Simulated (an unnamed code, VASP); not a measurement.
## Cross-check of AlCo between VASP and the unnamed code

Aim: how closely do two programs agree when they are given the same cell, functional and k mesh? The cell is taken from a series of runs on this material, whose earlier steps may have relaxed, scaled, displaced or heated it; both programs get it as it stands.

Method: plane waves, with VASP 6.6.1 beside it; PBEsol, in the unnamed code.

### 1. Starting point

Symmetry: P4/mmm, No. 123, tetragonal system. Conventional cell: a = 2.786 Å, b = 2.786 Å, c = 2.935 Å, α = 90.00°, β = 90.00°, γ = 90.00°. Nearest to Al lie 8 Co at 2.46 Å. Co has 8 Al at 2.46 Å nearest. Farther neighbours are not listed.

Structure file:

```xyz
2
Lattice="2.7862 0.0000 0.0000 0.0000 2.7862 0.0000 0.0000 0.0000 2.9351" Properties=species:S:1:pos:R:3 pbc="T T T"
Al    0.0000    0.0000    0.0000
Co    1.3931    1.3931    1.4675
```

### 2. VASP: zone-centre phonons, PBEsol

Second derivatives magnify differences that forces hide, and they need a tight electronic threshold.

Lines of VASP's logs that name or quote its potential files are left out.

INCAR

```
SYSTEM = AlCo
PREC = Accurate
ENCUT = 600
EDIFF = 1E-08
NELM = 120
ISMEAR = 1
SIGMA = 0.2
LREAL = .FALSE.
ALGO = Normal
GGA = PS
NBANDS = 12
LASPH = .TRUE.
LORBIT = 11
LWAVE = .FALSE.
LCHARG = .FALSE.
ISIF = 2
IBRION = 8
GGA_COMPAT = .FALSE.
KPAR = 2
```

POSCAR

```
AlCo
1.0
    2.7862089234      0.0000000000      0.0000000000
    0.0000000000      2.7862089234      0.0000000000
    0.0000000000      0.0000000000      2.9350972846
Al Co
1 1
Direct
    0.0000000000      0.0000000000      0.0000000000
    0.5000000000      0.5000000000      0.5000000000
```

KPOINTS

```
Automatic mesh
0
Gamma
16 16 16
0 0 0
```

The projector-augmented-wave data sets are Al and Co (PBE family, release 64).

The run is started by

```
$ mpirun -np 2 vasp_std
```

Numbers of over 12 decimals in the logs are rounded to 6 here.

The log of the run:

```text
[banner, memory and clock lines left out]
running    2 mpi-ranks, on    1 nodes
 distrk:  each k-point on    1 cores,    2 groups
 distr:  one band on    1 cores,    1 groups

 POSCAR found type information on POSCAR AlCo
 POSCAR found :  2 types and       2 ions
|                                                                             |
|               ----> ADVICE to this user running VASP <----                  |
|                                                                             |
|     You enforced a specific xc type in the INCAR file but a different       |
|     [... a line on the potential file left out ...]
|     I HOPE YOU KNOW WHAT YOU ARE DOING!                                     |
|                                                                             |

 LDA part: xc-table for (Slater+PW92), standard interpolation
 POSCAR, INCAR and KPOINTS ok, starting setup
 FFT: planning ... GRIDC
 FFT: planning ... GRID_SOFT
 FFT: planning ... GRID
 WAVECAR not read
 entering main loop
       N       E                     dE             d eps       ncg     rms          rms(c)
DAV:   1     0.397354098351E+02    0.39735E+02   -0.58435E+03  9776   0.119E+03
DAV:   2    -0.131587285103E+02   -0.52894E+02   -0.48904E+02  9964   0.192E+02
DAV:   3    -0.149375373613E+02   -0.17788E+01   -0.17594E+01 11824   0.418E+01
DAV:   4    -0.149655716769E+02   -0.28034E-01   -0.28025E-01 10912   0.466E+00
DAV:   5    -0.149665075676E+02   -0.93589E-03   -0.93587E-03 11988   0.950E-01    0.134E+01
DAV:   6    -0.179480058824E+02   -0.29815E+01   -0.68927E+01 10840   0.113E+02    0.182E+01
DAV:   7    -0.131053846805E+02    0.48426E+01   -0.31778E+01 10916   0.717E+01    0.190E+00
DAV:   8    -0.130762968038E+02    0.29088E-01   -0.21141E-01 10572   0.371E+00    0.117E+00
DAV:   9    -0.130618381805E+02    0.14459E-01   -0.23737E-02 12840   0.194E+00    0.319E-01
DAV:  10    -0.130613115833E+02    0.52660E-03   -0.49214E-04 11220   0.183E-01    0.143E-01
DAV:  11    -0.130612871607E+02    0.24423E-04   -0.30511E-05 12092   0.577E-02    0.233E-02
DAV:  12    -0.130612856794E+02    0.14814E-05   -0.24960E-06 12348   0.161E-02    0.540E-03
DAV:  13    -0.130612855753E+02    0.10403E-06   -0.15725E-07 13988   0.424E-03    0.144E-03
DAV:  14    -0.130612856000E+02   -0.24705E-07   -0.12730E-08  7464   0.858E-04    0.410E-04
DAV:  15    -0.130612856036E+02   -0.35800E-08   -0.14687E-09  5640   0.455E-04
   1 F= -.13061286E+02 E0= -.13060873E+02  d E =-.123805E-02
 Linear response reoptimize wavefunctions to high precision
DAV:   1    -0.130612856088E+02   -0.51874E-08   -0.18962E-10  6156   0.138E-04
DAV:   2    -0.130612856088E+02   -0.36380E-11   -0.32763E-11  5400   0.621E-05
 Linear response DOF=           4
 Linear response progress:
  Degree of freedom:   1/  4
       N       E                     dE             d eps       ncg     rms          rms(c)
RMM:   1    -0.570681969883E-02   -0.57068E-02    0.20969E-04 38917   0.595E-01
RMM:   2    -0.540788688695E-02    0.29893E-03   -0.14346E-04 26442   0.212E-01    0.566E-02
RMM:   3    -0.540222872047E-02    0.56582E-05   -0.96298E-05 28391   0.758E-02    0.285E-02
RMM:   4    -0.547741224020E-02   -0.75184E-04   -0.37556E-05 28368   0.457E-02    0.571E-03
RMM:   5    -0.548415138513E-02   -0.67391E-05   -0.21141E-06 29086   0.113E-02    0.224E-03
RMM:   6    -0.548587276927E-02   -0.17214E-05    0.61492E-09 28521   0.293E-03    0.815E-04
RMM:   7    -0.548586053607E-02    0.12233E-07   -0.22638E-08 26997   0.147E-03    0.533E-04
RMM:   8    -0.548572155585E-02    0.13898E-06   -0.34746E-09 30965   0.470E-04    0.294E-04
RMM:   9    -0.548602712544E-02   -0.30557E-06    0.18184E-10 30727   0.135E-04    0.126E-05
RMM:  10    -0.548599350103E-02    0.33624E-07    0.25931E-10 31188   0.498E-05    0.127E-05
RMM:  11    -0.548600770867E-02   -0.14208E-07    0.59737E-11 30725   0.139E-05    0.354E-06
RMM:  12    -0.548600580887E-02    0.18998E-08    0.61568E-11 30563   0.606E-06    0.272E-07
 first order change of Fermi-energy  -0.38402E-04
 force on displaced ion       1 direction 1 :  -7.416   0.000   0.000
 Linear response progress:
  Degree of freedom:   2/  4
       N       E                     dE             d eps       ncg     rms          rms(c)
RMM:   1    -0.665704120573E-02   -0.66570E-02    0.48477E-03 21415   0.688E-01
RMM:   2    -0.634695795515E-02    0.31008E-03   -0.77467E-05 14399   0.260E-01    0.661E-02
RMM:   3    -0.632534185109E-02    0.21616E-04   -0.17360E-04 15701   0.998E-02    0.311E-02
RMM:   4    -0.640906282051E-02   -0.83721E-04   -0.53261E-05 15717   0.542E-02    0.666E-03
RMM:   5    -0.641685549959E-02   -0.77927E-05   -0.32070E-06 16004   0.138E-02    0.284E-03
RMM:   6    -0.641825537502E-02   -0.13999E-05   -0.28910E-07 14351   0.604E-03    0.192E-03
RMM:   7    -0.641859451391E-02   -0.33914E-06   -0.54439E-08 14377   0.315E-03    0.618E-04
RMM:   8    -0.641829692956E-02    0.29758E-06   -0.13694E-08 17033   0.845E-04    0.345E-04
RMM:   9    -0.641869763848E-02   -0.40071E-06   -0.22164E-09 16751   0.219E-04    0.161E-05
RMM:  10    -0.641864202301E-02    0.55615E-07   -0.17490E-10 17081   0.785E-05    0.240E-05
RMM:  11    -0.641866190916E-02   -0.19886E-07   -0.91557E-11 16904   0.269E-05    0.106E-05
RMM:  12    -0.641866347132E-02   -0.15622E-08   -0.18389E-11 17594   0.102E-05    0.403E-06
 first order change of Fermi-energy  -0.65933E-04
 force on displaced ion       1 direction 3 :  -0.000   0.000  -7.604
 Linear response progress:
  Degree of freedom:   3/  4
       N       E                     dE             d eps       ncg     rms          rms(c)
RMM:   1    -0.166996091169E+00   -0.16700E+00   -0.10367E-01 26149   0.259E+00
RMM:   2    -0.166881648723E+00    0.11444E-03   -0.26747E-03 26254   0.528E-01    0.166E-01
RMM:   3    -0.166770816552E+00    0.11083E-03   -0.17091E-04 27577   0.111E-01    0.995E-02
RMM:   4    -0.167094043442E+00   -0.32323E-03   -0.23689E-04 29100   0.117E-01    0.757E-03
RMM:   5    -0.167067822367E+00    0.26221E-04   -0.56361E-06 30036   0.249E-02    0.580E-03
RMM:   6    -0.167053882540E+00    0.13940E-04   -0.29399E-07 27271   0.634E-03    0.463E-03
RMM:   7    -0.167012022969E+00    0.41860E-04   -0.18405E-07 25459   0.559E-03    0.383E-04
RMM:   8    -0.167008489174E+00    0.35338E-05   -0.44422E-08 31141   0.184E-03    0.396E-04
RMM:   9    -0.167011314978E+00   -0.28258E-05   -0.61997E-09 29901   0.696E-04    0.431E-05
RMM:  10    -0.167011183414E+00    0.13156E-06   -0.19313E-09 32107   0.184E-04    0.317E-05
RMM:  11    -0.167011323155E+00   -0.13974E-06   -0.16737E-09 31845   0.696E-05    0.357E-06
RMM:  12    -0.167011375114E+00   -0.51959E-07   -0.29037E-10 32588   0.276E-05    0.202E-06
RMM:  13    -0.167011366153E+00    0.89612E-08   -0.19881E-10 30967   0.144E-05    0.125E-06
 first order change of Fermi-energy   0.13994E-02
 force on displaced ion       2 direction 1 :  -7.411   0.000   0.000
 Linear response progress:
  Degree of freedom:   4/  4
       N       E                     dE             d eps       ncg     rms          rms(c)
RMM:   1    -0.169410099535E+00   -0.16941E+00   -0.10839E-01 14579   0.258E+00
RMM:   2    -0.168696580474E+00    0.71352E-03   -0.26019E-03 14514   0.539E-01    0.164E-01
RMM:   3    -0.168687452711E+00    0.91278E-05   -0.18495E-04 15242   0.109E-01    0.972E-02
RMM:   4    -0.169100452744E+00   -0.41300E-03   -0.18789E-04 16186   0.103E-01    0.844E-03
RMM:   5    -0.169074125946E+00    0.26327E-04   -0.61202E-06 16415   0.256E-02    0.688E-03
RMM:   6    -0.169063967988E+00    0.10158E-04   -0.86319E-07 14333   0.114E-02    0.368E-03
RMM:   7    -0.169030332160E+00    0.33636E-04   -0.23512E-07 16758   0.413E-03    0.426E-04
RMM:   8    -0.169026638904E+00    0.36933E-05   -0.68461E-09 17181   0.954E-04    0.133E-04
RMM:   9    -0.169025828088E+00    0.81082E-06   -0.18670E-09 17198   0.249E-04    0.349E-05
RMM:  10    -0.169025697521E+00    0.13057E-06    0.16034E-10 17667   0.934E-05    0.192E-05
RMM:  11    -0.169025710386E+00   -0.12866E-07   -0.17076E-10 16620   0.487E-05    0.165E-06
RMM:  12    -0.169025713488E+00   -0.31014E-08   -0.83697E-11 17902   0.178E-05    0.132E-06
 first order change of Fermi-energy   0.41059E-02
 force on displaced ion       2 direction 3 :  -0.000  -0.000  -7.598
 Linear response finished
```

From OUTCAR (step 2):

```text
ion  position               nearest neighbor table
   1  0.000  0.000  0.000-   2 2.46   2 2.46   2 2.46   2 2.46   2 2.46   2 2.46   2 2.46   2 2.46

  LATTYP: Found a simple tetragonal cell.
 ALAT       =     2.7862089234
 C/A-ratio  =     1.0534376155

 Subroutine GETGRP returns: Found 16 space group operations
 (whereof 16 operations were pure point group operations)

The static configuration has the point symmetry D_4h.

 Found    405 irreducible k-points:

   k-points           NKPTS =    405   k-points in BZ     NKDIM =    405   number of bands    NBANDS=     12

   dimension x,y,z NGX =    24 NGY =   24 NGZ =   24
   dimension x,y,z NGXF=    48 NGYF=   48 NGZF=   48

   ENCUT  =  600.0 eV  44.10 Ry    6.64 a.u.   5.56  5.56  5.86*2*pi/ulx,y,z

   NELECT =      12.0000    total number of electrons

 k-points in reciprocal lattice and weights: Automatic mesh
   0.00000000  0.00000000  0.00000000       0.000
   0.06250000  0.00000000  0.00000000       0.001
   0.12500000  0.00000000  0.00000000       0.001
   0.18750000  0.00000000  0.00000000       0.001
   0.25000000  0.00000000  0.00000000       0.001
   0.31250000  0.00000000  0.00000000       0.001
   0.37500000  0.00000000  0.00000000       0.001
   0.43750000  0.00000000  0.00000000       0.001
   0.50000000  0.00000000  0.00000000       0.000
[...]
0.50000000  0.43750000  0.50000000       0.001
   0.50000000  0.50000000  0.50000000       0.000

 average (electrostatic) potential at core
       1 -68.7198       2 -77.4150

  Total        0.0125230      0.0125230     -0.9148780      0.0000000     -0.0000000      0.0000000
  in kB        0.8805834      0.8805834    -64.3315369      0.0000000     -0.0000000      0.0000000
  external PRESSURE =     -20.8567900 kB  Pullay stress =       0.0000000 kB

  energy-cutoff  :      600.00
  volume of cell :       22.79
      direct lattice vectors                 reciprocal lattice vectors
     2.786208923  0.000000000  0.000000000     0.358910630  0.000000000  0.000000000
     0.000000000  2.786208923  0.000000000     0.000000000  0.358910630  0.000000000
     0.000000000  0.000000000  2.935097285     0.000000000  0.000000000  0.340704209

 POSITION                                       TOTAL-FORCE (eV/Angst)
 -----------------------------------------------------------------------------------
      0.00000      0.00000      0.00000         0.000000      0.000000      0.000000
      1.39310      1.39310      1.46755         0.000000      0.000000      0.000000
 -----------------------------------------------------------------------------------
    total drift:                                0.000000      0.000000     -0.000000

 Eigenvectors and eigenvalues of the dynamical matrix
 ----------------------------------------------------

   1 f  =   10.019228 THz    62.952663 2PiTHz  334.205456 cm-1    41.436177 meV
             X         Y         Z           dx          dy          dz
      0.000000  0.000000  0.000000    -0.000000    0.000000   -0.828321
      1.393104  1.393104  1.467549    -0.000000   -0.000000    0.560254

   2 f  =    9.894860 THz    62.171240 2PiTHz  330.057008 cm-1    40.921835 meV
             X         Y         Z           dx          dy          dz
      0.000000  0.000000  0.000000    -0.000000    0.828304    0.000000
      1.393104  1.393104  1.467549    -0.000000   -0.560280   -0.000000

   3 f  =    9.894860 THz    62.171240 2PiTHz  330.057008 cm-1    40.921835 meV
             X         Y         Z           dx          dy          dz
      0.000000  0.000000  0.000000     0.828304   -0.000000    0.000000
      1.393104  1.393104  1.467549    -0.560280    0.000000    0.000000

   4 f/i=    0.001421 THz     0.008930 2PiTHz    0.047407 cm-1     0.005878 meV
             X         Y         Z           dx          dy          dz
      0.000000  0.000000  0.000000     0.103333    0.550668    0.000000
      1.393104  1.393104  1.467549     0.152765    0.814094    0.000000

   5 f/i=    0.001421 THz     0.008930 2PiTHz    0.047407 cm-1     0.005878 meV
             X         Y         Z           dx          dy          dz
      0.000000  0.000000  0.000000    -0.550668    0.103333    0.000000
      1.393104  1.393104  1.467549    -0.814094    0.152765    0.000000

   6 f/i=    0.001751 THz     0.011004 2PiTHz    0.058418 cm-1     0.007243 meV
             X         Y         Z           dx          dy          dz
      0.000000  0.000000  0.000000     0.000000   -0.000000    0.560254
      1.393104  1.393104  1.467549     0.000000   -0.000000    0.828321

 ELASTIC MODULI CONTR FROM IONIC RELAXATION (kBar)
 Direction    XX          YY          ZZ          XY          YZ          ZX
 --------------------------------------------------------------------------------
 XX           0.0000      0.0000      0.0000      0.0000      0.0000      0.0000
 YY           0.0000      0.0000      0.0000      0.0000      0.0000      0.0000
 ZZ           0.0000      0.0000      0.0000      0.0000      0.0000      0.0000
 XY           0.0000      0.0000      0.0000      0.0000      0.0000      0.0000
 YZ           0.0000      0.0000      0.0000      0.0000      0.0000      0.0000
 ZX           0.0000      0.0000      0.0000      0.0000      0.0000      0.0000
 --------------------------------------------------------------------------------
```

This run has no spin polarisation, so a moment on Co, if there is one, isn't seen. Energies printed during the response cycles are not total energies of the cell.

(Continued in part 2 of 2.)

[Lines on the potential files, build, host, timing and source positions are cut from VASP's logs without a mark.]

[Logs are printed without paths, hosts, clocks, repeated set-up lines and the standing remarks that a program may print on its own settings, such as how far it seeks lower states.]

[Hosts, paths, dates, database ids (printed as entryN), source tags and the programs' standing remarks are cut or masked in the printed files.]

[VASP runs that did not converge can be left out without a line of their own.]
